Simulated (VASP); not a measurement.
# InBi (P4/nmm) in VASP: notebook, part 2 of 2

VASP 6.6.1.

## (4) Single point, PBEsol

This run uses another cell than the first one, of 31.83 Å³/atom.

INCAR

```
SYSTEM = InBi
  PREC = Accurate
  ENCUT = 520
  EDIFF = 1E-6
  ISMEAR = -1
  SIGMA = 0.1
  LREAL = .False.
  LASPH = .True.
  NELM = 60
  ALGO = Normal
  ISIF = 2
  LWAVE = .False.
  LCHARG = .False.
  GGA = PS
  NBANDS = 36
```

KPOINTS

```
Automatic mesh
0
Gamma
  6 6 6
  0 0 0
```

POSCAR

```
InBi
1.0
    5.0720081539      0.0000000000      0.0000000000
    0.0000000000      5.0720081539      0.0000000000
    0.0000000000      0.0000000000      4.9499870257
In Bi
2 2
Direct
    0.0000000000      0.0000000000      0.0000000000
    0.5000000000      0.5000000000      0.0000000000
    0.0000000000      0.5000000000      0.3918000000
    0.5000000000      0.0000000000      0.6082000000
```

Potentials or basis: VASP PAW PBE potentials, release 64 (In_d, Bi_d).

Command:

```sh
$ cat potpaw_PBE.64/In_d/POTCAR potpaw_PBE.64/Bi_d/POTCAR > POTCAR
$ mpirun -np 1 vasp_std > vasp.out
```

OUTCAR:

```text
SYSTEM = InBi
   PREC = Accurate
   ENCUT = 520
   EDIFF = 1E-6
   ISMEAR = -1
   LREAL = .False.
   LASPH = .True.
   NELM = 60
   ISIF = 2
   GGA = PS

 ion  position               nearest neighbor table
   1  0.000  0.000  0.000-   3 3.19   4 3.19   3 3.19   4 3.19   2 3.59   2 3.59   2 3.59   2 3.59
                             4 3.94   4 3.94   3 3.94   3 3.94
   2  0.500  0.500  0.000-   3 3.19   4 3.19   4 3.19   3 3.19   1 3.59   1 3.59   1 3.59   1 3.59
                             4 3.94   4 3.94   3 3.94   3 3.94
   3  0.000  0.500  0.392-   1 3.19   2 3.19   1 3.19   2 3.19   4 3.74   4 3.74   4 3.74   4 3.74
                             2 3.94   1 3.94   2 3.94   1 3.94
   4  0.500  0.000  0.608-   1 3.19   2 3.19   2 3.19   1 3.19   3 3.74   3 3.74   3 3.74   3 3.74
                             1 3.94   2 3.94   1 3.94   2 3.94

  LATTYP: Found a simple tetragonal cell.
 ALAT       =     5.0720081539
 C/A-ratio  =     0.9759422453

  Lattice vectors:

 A1 = (   5.0720081539,   0.0000000000,   0.0000000000)
 A2 = (   0.0000000000,   5.0720081539,   0.0000000000)
 A3 = (   0.0000000000,   0.0000000000,   4.9499870257)

Analysis of symmetry for initial positions (statically):
=====================================================================
 Subroutine PRICEL returns:
 Original cell was already a primitive cell.

 Routine SETGRP: Setting up the symmetry group for a
 simple tetragonal supercell.

 Subroutine GETGRP returns: Found 16 space group operations
 (whereof  8 operations were pure point group operations)
 out of a pool of 16 trial point group operations.

The static configuration has the point symmetry D_2d.
 The point group associated with its full space group is D_4h.

Analysis of symmetry for dynamics (positions and initial velocities):
=====================================================================
 Subroutine PRICEL returns:
 Original cell was already a primitive cell.

 Routine SETGRP: Setting up the symmetry group for a
 simple tetragonal supercell.

 Subroutine GETGRP returns: Found 16 space group operations
 (whereof  8 operations were pure point group operations)
 out of a pool of 16 trial point group operations.

The dynamic configuration has the point symmetry D_2d.
[... 127 lines left out ...]
  Thomas-Fermi vector in A             =   2.379187
   LORBIT       =      0    0 simple, 1 ext, 2 COOP (PROOUT), +10 PAW based schemes
   GGA     = PS    functional components
   LHFCALC =     F    Hartree Fock is set to
   AEXX    =    0.0000 exact exchange contribution
   IVDW    =     0    specifies the selected vdW correction
   LEPSILON=     F    determine dielectric tensor
   LRPA    =     F    only Hartree local field effects (RPA)
 non-spin polarized calculation
  energy-cutoff  :      520.00
  volume of cell :      127.34
 maximum number of plane-waves:      3458
 NGX is ok and might be reduce to    40
   NGX = 19   NGY = 19   NGZ = 19

 number of electron      56.0000020 magnetization

 Free energy of the ion-electron system (eV)
  ---------------------------------------------------
  ext. energy  EPLUGINS =         0.00000000
  ---------------------------------------------------
  free energy    TOTEN  =       -14.56125202 eV

  energy without entropy =      -14.52477354  energy(sigma->0) =      -14.54301278

 E-fermi :   6.1652     XC(G=0):  -9.8663

 val. band max:        6.1216996054   @ k =   0.3333   0.1667   0.0000
 cond. band min:       6.1732043746   @ k =   0.1667   0.1667   0.5000
 fundamental gap:      0.0515047692
 Fermi energy:         6.1652127046

 k-point     1 :       0.0000    0.0000    0.0000
  band No.  band energies     occupation
      1     -16.3589      2.00000
      2     -16.3445      2.00000
      3     -16.3070      2.00000
      4     -16.3070      2.00000
      5     -16.3062      2.00000
      6     -16.3062      2.00000
[... 925 lines left out ...]
     35      11.6217      0.00000
     36      11.6217      0.00000

 [... further k-points ...]

------------------------ aborting loop because EDIFF is reached ----------------------------------------

  FORCE on cell =-STRESS in cart. coord.  units (eV):
  Direction    XX          YY          ZZ          XY          YZ          ZX
  --------------------------------------------------------------------------------------
  -------------------------------------------------------------------------------------
  Total       -2.9894902     -2.9894902     -2.4519887      0.0000000     -0.0000000      0.0000000
  in kB      -37.6135020    -37.6135020    -30.8507050      0.0000000     -0.0000000      0.0000000
  external PRESSURE =     -35.3592363 kB  Pullay stress =       0.0000000 kB

 VOLUME and BASIS-vectors are now :
 -----------------------------------------------------------------------------
  energy-cutoff  :      520.00
  volume of cell :      127.34
      direct lattice vectors                 reciprocal lattice vectors
     5.072008154  0.000000000  0.000000000     0.197160566  0.000000000  0.000000000
     0.000000000  5.072008154  0.000000000     0.000000000  0.197160566  0.000000000
     0.000000000  0.000000000  4.949987026     0.000000000  0.000000000  0.202020732

 POSITION                                       TOTAL-FORCE (eV/Angst)
 -----------------------------------------------------------------------------------
      0.00000      0.00000      0.00000         0.000000     -0.000000     -0.000000
      2.53600      2.53600      0.00000         0.000000      0.000000     -0.000000
      0.00000      2.53600      1.93940         0.000000     -0.000000     -0.137569
      2.53600      0.00000      3.01058         0.000000      0.000000      0.137569
 -----------------------------------------------------------------------------------
    total drift:                               -0.000000      0.000000     -0.000000

  FREE ENERGIE OF THE ION-ELECTRON SYSTEM (eV)
  ---------------------------------------------------
  free  energy   TOTEN  =       -14.5612520201 eV

  energy  without entropy=      -14.5247735396  energy(sigma->0) =      -14.54301278
```

Wall time 3.1 min (1 thread of Oxide Virtual Turin-like, shared host); peak memory 0.29 GiB.

Results:

* Free energy: -14.5613 eV
* Pressure: -3.5 GPa
* Largest force: 0.138 eV/Å
* Band gap on the k mesh: zero (bands 28 and 29 overlap by 1.56 eV)

Forces in eV/Å, atoms in the order of the input:
```
In   0.000  0.000  0.000
In   0.000  0.000  0.000
Bi   0.000  0.000 -0.138
Bi   0.000  0.000  0.138
```

Caveat: the cell stands under tension; the PAW data sets were made with another functional, which shifts forces and pressure a little; spin-orbit coupling is left out, which moves the levels of the heavy elements.

## (5) Overview

| cell | gap on the mesh (eV) | pressure (GPa) | largest force (eV/Å) |
| --- | --- | --- | --- |
| a = 4.875, b = 4.875, c = 4.758 Å, 4 atoms | none | 1.9 | 0.21 |
| a = 4.926, b = 4.926, c = 4.807 Å, 4 atoms | none | 0.1 | 0.11 |
| a = 5.072, b = 5.072, c = 4.950 Å, 4 atoms | none | -3.5 | 0.14 |

Alike in all rows: task single point; level PBEsol; potentials or basis VASP PAW PBE potentials, release 64 (In_d, Bi_d); no spin polarisation; k mesh 6 × 6 × 6; cutoff (eV) 520; smearing fermi-dirac 0.1 eV.

Caveats: the PAW data sets were made with another functional, which shifts forces and pressure a little; spin-orbit coupling is left out, which moves the levels of the heavy elements; the cell stands under tension (at least some runs).

Absolute energies hang on the potentials; compare differences alone.

The gap in the log of VASP goes by the Fermi energy; the results here count the filled bands.